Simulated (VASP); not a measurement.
# SrPb (Cmcm) in VASP: a series of runs

The runs below take SrPb through single point, with PBEsol.

All numbers are computed with VASP 6.6.1; they aren't measurements. Logs are shortened: lines on timing, memory, paths and dates and some standing lists are left out, and cuts for length are marked.

## 1. The cell of the first run

Symmetry: Cmcm, No. 63, orthorhombic system. The conventional cell has a = 5.132 Å, b = 12.453 Å, c = 4.694 Å, α = 90.00°, β = 90.00°, γ = 90.00°. Sr (site symmetry m2m) has 7 Pb at 3.53 to 3.72 Å and 8 Sr at 4.07 to 4.69 Å within 4.7 Å. Within 4.1 Å of Pb (site symmetry m2m) lie 2 Pb at 3.13 Å and 7 Sr at 3.53 to 3.72 Å.

## 2. Single point, PBEsol (37.49 Å³/atom)

Input file INCAR:

```
SYSTEM = SrPb
PREC = Accurate ; ENCUT = 520
EDIFF = 1E-7 ; ISMEAR = 0
SIGMA = 0.1 ; LREAL = .FALSE.
LASPH = .TRUE. ; NELM = 60
ALGO = Fast ; ISIF = 2
LWAVE = .FALSE. ; LCHARG = .FALSE.
GGA = PS ; NBANDS = 32
```

Input file KPOINTS:

```
Automatic mesh
0
G
  10 10 10
  0 0 0
```

Input file POSCAR:

```
SrPb
1.0
    2.5658996176     -6.2265048558      0.0000000000
    2.5658996176      6.2265048558      0.0000000000
    0.0000000000      0.0000000000      4.6935890051
Sr Pb
2 2
Direct
    0.8666746300      0.1333253700      0.7500000000
    0.1333253700      0.8666746300      0.2500000000
    0.5833288613      0.4166711387      0.7500000000
    0.4166711387      0.5833288613      0.2500000000
```

Potentials or basis: VASP PAW PBE potentials, release 64 (Sr_sv, Pb_d).

Launch:

```bash
$ cat potpaw_PBE.64/Sr_sv/POTCAR potpaw_PBE.64/Pb_d/POTCAR > POTCAR
$ mpirun -np 1 vasp_std > vasp.out
```

OUTCAR:

```text
SYSTEM = SrPb
   PREC = Accurate
   ENCUT = 520
   EDIFF = 1E-7
   ISMEAR = 0
   LREAL = .FALSE.
   LASPH = .TRUE.
   NELM = 60
   ISIF = 2
   GGA = PS

 ion  position               nearest neighbor table
   1  0.867  0.133  0.750-   3 3.53   4 3.53   4 3.53   4 3.53   4 3.53   3 3.72   3 3.72   2 4.07
                             2 4.07   2 4.53   2 4.53   2 4.53   2 4.53
   2  0.133  0.867  0.250-   4 3.53   3 3.53   3 3.53   3 3.53   3 3.53   4 3.72   4 3.72   1 4.07
                             1 4.07   1 4.53   1 4.53   1 4.53   1 4.53
   3  0.583  0.417  0.750-   4 3.13   4 3.13   1 3.53   2 3.53   2 3.53   2 3.53   2 3.53   1 3.72
                             1 3.72
   4  0.417  0.583  0.250-   3 3.13   3 3.13   2 3.53   1 3.53   1 3.53   1 3.53   1 3.53   2 3.72
                             2 3.72

  LATTYP: Found a base centered orthorhombic cell.
 ALAT       =     5.1317992352
 B/A-ratio  =     2.4266361837
 C/A-ratio  =     0.9146088516

  Lattice vectors:

 A1 = (   2.5658996176,  -6.2265048558,   0.0000000000)
 A2 = (   2.5658996176,   6.2265048558,   0.0000000000)
 A3 = (   0.0000000000,   0.0000000000,   4.6935890051)

Analysis of symmetry for initial positions (statically):
=====================================================================
 Subroutine PRICEL returns:
 Original cell was already a primitive cell.

 Routine SETGRP: Setting up the symmetry group for a
 base centered orthorhombic supercell.

 Subroutine GETGRP returns: Found  8 space group operations
 (whereof  4 operations were pure point group operations)
 out of a pool of  8 trial point group operations.

The static configuration has the point symmetry C_2h.
 The point group associated with its full space group is D_2h.

Analysis of symmetry for dynamics (positions and initial velocities):
=====================================================================
 Subroutine PRICEL returns:
 Original cell was already a primitive cell.

 Routine SETGRP: Setting up the symmetry group for a
 base centered orthorhombic supercell.

 Subroutine GETGRP returns: Found  8 space group operations
 (whereof  4 operations were pure point group operations)
 out of a pool of  8 trial point group operations.

The dynamic configuration has the point symmetry C_2h.
 The point group associated with its full space group is D_2h.

 Subroutine INISYM returns: Found  8 space group operations
 (whereof  4 operations are pure point group operations),
 and found     1 'primitive' translations

----------------------------------------------------------------------------------------

                                     Primitive cell

  volume of cell :     149.9751

  direct lattice vectors                    reciprocal lattice vectors
     2.565899618 -6.226504856  0.000000000     0.194863430 -0.080301873  0.000000000
     2.565899618  6.226504856  0.000000000     0.194863430  0.080301873  0.000000000
     0.000000000  0.000000000  4.693589005     0.000000000  0.000000000  0.213056575

  length of vectors
     6.734478715  6.734478715  4.693589005     0.210760876  0.210760876  0.213056575

  position of ions in fractional coordinates (direct lattice)
     0.866674630  0.133325370  0.750000000
     0.133325370  0.866674630  0.250000000
     0.583328861  0.416671139  0.750000000
     0.416671139  0.583328861  0.250000000

  ion indices of the primitive-cell ions
   primitive index   ion index
                 1           1
                 2           2
                 3           3
                 4           4

----------------------------------------------------------------------------------------

 KPOINTS: Automatic mesh

Automatic generation of k-mesh.
 Grid dimensions read from file:
 generate k-points for:   10   10   10

 Generating k-lattice:

  Cartesian coordinates                     Fractional coordinates (reciprocal lattice)
     0.019486343 -0.008030187  0.000000000     0.100000000 -0.000000000  0.000000000
     0.019486343  0.008030187  0.000000000    -0.000000000  0.100000000  0.000000000
     0.000000000  0.000000000  0.021305658     0.000000000  0.000000000  0.100000000

  Length of vectors
     0.021076088  0.021076088  0.021305658

  Shift w.r.t. Gamma in fractional coordinates (k-lattice)
     0.000000000  0.000000000  0.000000000

 Subroutine IBZKPT returns following result:
 ===========================================

 Found    186 irreducible k-points:

 Following reciprocal coordinates:
            Coordinates               Weight
  0.000000  0.000000  0.000000      1.000000
  0.100000 -0.000000  0.000000      4.000000
  0.200000 -0.000000  0.000000      4.000000
  0.300000 -0.000000  0.000000      4.000000
  0.400000  0.000000  0.000000      4.000000
  0.500000 -0.000000  0.000000      2.000000
[... 16 lines left out ...]
  0.300000  0.300000  0.000000      2.000000
  0.400000  0.300000  0.000000      4.000000
 [... further k-points ...]
   k-points           NKPTS =    186   k-points in BZ     NKDIM =    186   number of bands    NBANDS=     32
   number of dos      NEDOS =    301   number of ions     NIONS =      4
   total plane-waves  NPLWV =  90000
   dimension x,y,z NGX =    50 NGY =   50 NGZ =   36
   dimension x,y,z NGXF=   100 NGYF=  100 NGZF=   72
   ions per type =               2   2
   NGX,Y,Z   is equivalent  to a cutoff of  12.34, 12.34, 12.75 a.u.
   NGXF,Y,Z  is equivalent  to a cutoff of  24.69, 24.69, 25.50 a.u.
 SYSTEM =  SrPb
   PREC   = accura    normal or accurate (medium, high low for compatibility)
   ISTART =      0    job   : 0-new  1-cont  2-samecut
   ICHARG =      2    charge: 1-file 2-atom 10-const
   ISPIN  =      1    spin polarized calculation?
   LNONCOLLINEAR =      F non collinear calculations
   LSORBIT =      F    spin-orbit coupling
   LASPH  =      T    aspherical Exc in radial PAW
   ENCUT  =  520.0 eV  38.22 Ry    6.18 a.u.  12.52 12.52  8.73*2*pi/ulx,y,z
   NELM   =     60;   NELMIN=  2; NELMDL= -5     # of ELM steps
   EDIFF  = 0.1E-06   stopping-criterion for ELM
   LREAL  =      F    real-space projection
   EDIFFG = 0.1E-05   stopping-criterion for IOM
   NSW    =      0    number of steps for IOM
   IBRION =     -1    ionic relax: 0-MD 1-quasi-New 2-CG
   NFREE  =      0    steps in history (QN), initial steepest desc. (CG)
   ISIF   =      2    stress and relaxation
   ISYM   =      2    0-nonsym 1-usesym 2-fastsym
   POTIM  = 0.5000    time-step for ionic-motion
   TEBEG  =    0.0;   TEEND  =   0.0 temperature during run
   PSTRESS=    0.0 pullay stress
   NELECT =      48.0000    total number of electrons
   NUPDOWN=      -1.0000    fix difference up-down
   EMIN   =  10.00;   EMAX   =-10.00  energy-range for DOS
   EFERMI =   0.00;   METHOD = LEGACY
   ISMEAR =     0;   SIGMA  =   0.10  broadening in eV -4-tet -1-fermi 0-gaus
   EFERMI_NEDOS =   21; number of points for ismear=-14 and -15
   IALGO  =     68    algorithm
   IMIX   =      4    mixing-type and parameters
     AMIX     =   0.40;   BMIX     =  1.00
     AMIX_MAG =   1.60;   BMIX_MAG =  1.00
  volume/ion in A,a.u.               =      37.49       253.02
  Fermi-wavevector in a.u.,A,eV,Ry     =   1.119822  2.116156 17.061716  1.254001
  Thomas-Fermi vector in A             =   2.256464
   LORBIT       =      0    0 simple, 1 ext, 2 COOP (PROOUT), +10 PAW based schemes
   GGA     = PS    functional components
   LHFCALC =     F    Hartree Fock is set to
   AEXX    =    0.0000 exact exchange contribution
   IVDW    =     0    specifies the selected vdW correction
   LEPSILON=     F    determine dielectric tensor
   LRPA    =     F    only Hartree local field effects (RPA)
 non-spin polarized calculation
 RMM-DIIS sequential band-by-band and
 Gauss-broadening in eV      SIGMA  =   0.10
  energy-cutoff  :      520.00
  volume of cell :      149.98
 maximum number of plane-waves:      4070
   NGX = 25   NGY = 25   NGZ = 17

 number of electron      47.9999995 magnetization

 Free energy of the ion-electron system (eV)
  ---------------------------------------------------
  ext. energy  EPLUGINS =         0.00000000
  ---------------------------------------------------
  free energy    TOTEN  =       -13.96466115 eV

  energy without entropy =      -13.95483126  energy(sigma->0) =      -13.95974621

 E-fermi :   4.0131     XC(G=0):  -8.9070

 val. band max:        3.9992659998   @ k =   0.1000   0.1000   0.3000
 cond. band min:       4.0200174780   @ k =  -0.3000   0.1000   0.3000
 fundamental gap:      0.0207514782
 Fermi energy:         4.0130861493

 k-point     1 :       0.0000    0.0000    0.0000
  band No.  band energies     occupation
      1     -32.0459      2.00000
      2     -32.0321      2.00000
      3     -14.1860      2.00000
      4     -14.0880      2.00000
      5     -14.0684      2.00000
      6     -14.0597      2.00000
[... 24 lines left out ...]
     31       7.2621      0.00000
     32       7.4304      0.00000

 k-point     2 :       0.1000   -0.0000    0.0000
  band No.  band energies     occupation
      1     -32.0456      2.00000
      2     -32.0322      2.00000
      3     -14.1846      2.00000
      4     -14.0914      2.00000
      5     -14.0719      2.00000
      6     -14.0609      2.00000
[... 24 lines left out ...]
     31       7.4084      0.00000
     32       7.6177      0.00000

 k-point     3 :       0.2000   -0.0000    0.0000
  band No.  band energies     occupation
      1     -32.0450      2.00000
      2     -32.0326      2.00000
      3     -14.1808      2.00000
      4     -14.1010      2.00000
      5     -14.0802      2.00000
      6     -14.0639      2.00000
[... 24 lines left out ...]
     31       7.3613      0.00000
     32       7.8127      0.00000

 k-point     4 :       0.3000   -0.0000    0.0000
  band No.  band energies     occupation
      1     -32.0442      2.00000
      2     -32.0332      2.00000
      3     -14.1761      2.00000
      4     -14.1142      2.00000
      5     -14.0884      2.00000
      6     -14.0672      2.00000
[... 654 lines left out ...]
     31       7.2752      0.00000
     32       7.3452      0.00000

 k-point    23 :       0.3000    0.3000    0.0000
  band No.  band energies     occupation
      1     -32.0426      2.00000
      2     -32.0346      2.00000
      3     -14.1737      2.00000
      4     -14.1081      2.00000
      5     -14.0982      2.00000
      6     -14.0641      2.00000
[... 24 lines left out ...]
     31       7.6519      0.00000
     32       8.3878      0.00000

 k-point    24 :       0.4000    0.3000    0.0000
  band No.  band energies     occupation
      1     -32.0422      2.00000
      2     -32.0352      2.00000
      3     -14.1662      2.00000
      4     -14.1068      2.00000
      5     -14.0854      2.00000
      6     -14.0577      2.00000
[... 24 lines left out ...]
     31       7.7924      0.00000
     32       8.2500      0.00000

 [... further k-points ...]

------------------------ aborting loop because EDIFF is reached ----------------------------------------

  FORCE on cell =-STRESS in cart. coord.  units (eV):
  Direction    XX          YY          ZZ          XY          YZ          ZX
  --------------------------------------------------------------------------------------
  -------------------------------------------------------------------------------------
  Total       -1.5175782     -1.4940410     -1.5070212      0.0000000      0.0000000      0.0000000
  in kB      -16.2122244    -15.9607776    -16.0994444      0.0000000      0.0000000      0.0000000
  external PRESSURE =     -16.0908155 kB  Pullay stress =       0.0000000 kB

 VOLUME and BASIS-vectors are now :
 -----------------------------------------------------------------------------
  energy-cutoff  :      520.00
  volume of cell :      149.98
      direct lattice vectors                 reciprocal lattice vectors
     2.565899618 -6.226504856  0.000000000     0.194863430 -0.080301873  0.000000000
     2.565899618  6.226504856  0.000000000     0.194863430  0.080301873  0.000000000
     0.000000000  0.000000000  4.693589005     0.000000000  0.000000000  0.213056575

 POSITION                                       TOTAL-FORCE (eV/Angst)
 -----------------------------------------------------------------------------------
      2.56590     -4.56620      3.52019         0.000000     -0.000308      0.000000
      2.56590      4.56620      1.17340         0.000000      0.000308     -0.000000
      2.56590     -1.03770      3.52019         0.000000      0.000313      0.000000
      2.56590      1.03770      1.17340         0.000000     -0.000313     -0.000000
 -----------------------------------------------------------------------------------
    total drift:                                0.000000      0.000000     -0.000000

  FREE ENERGIE OF THE ION-ELECTRON SYSTEM (eV)
  ---------------------------------------------------
  free  energy   TOTEN  =       -13.9646611464 eV

  energy  without entropy=      -13.9548312648  energy(sigma->0) =      -13.95974621
```

Wall time 74 min (1 thread of Intel Xeon 8259CL, shared host); peak memory 0.86 GiB.

Results:

| Item | Value |
| --- | --- |
| Free energy | -13.9647 eV |
| Pressure | -1.6 GPa |
| Band gap on the k mesh | zero (bands 24 and 25 overlap by 1.18 eV) |

Caveat: the PAW data sets were made with another functional, which shifts forces and pressure a little; spin-orbit coupling is left out, which moves the levels of the heavy elements.

[end of part 1 of 3]

The gap in the log of VASP goes by the Fermi energy; the results here count the filled bands.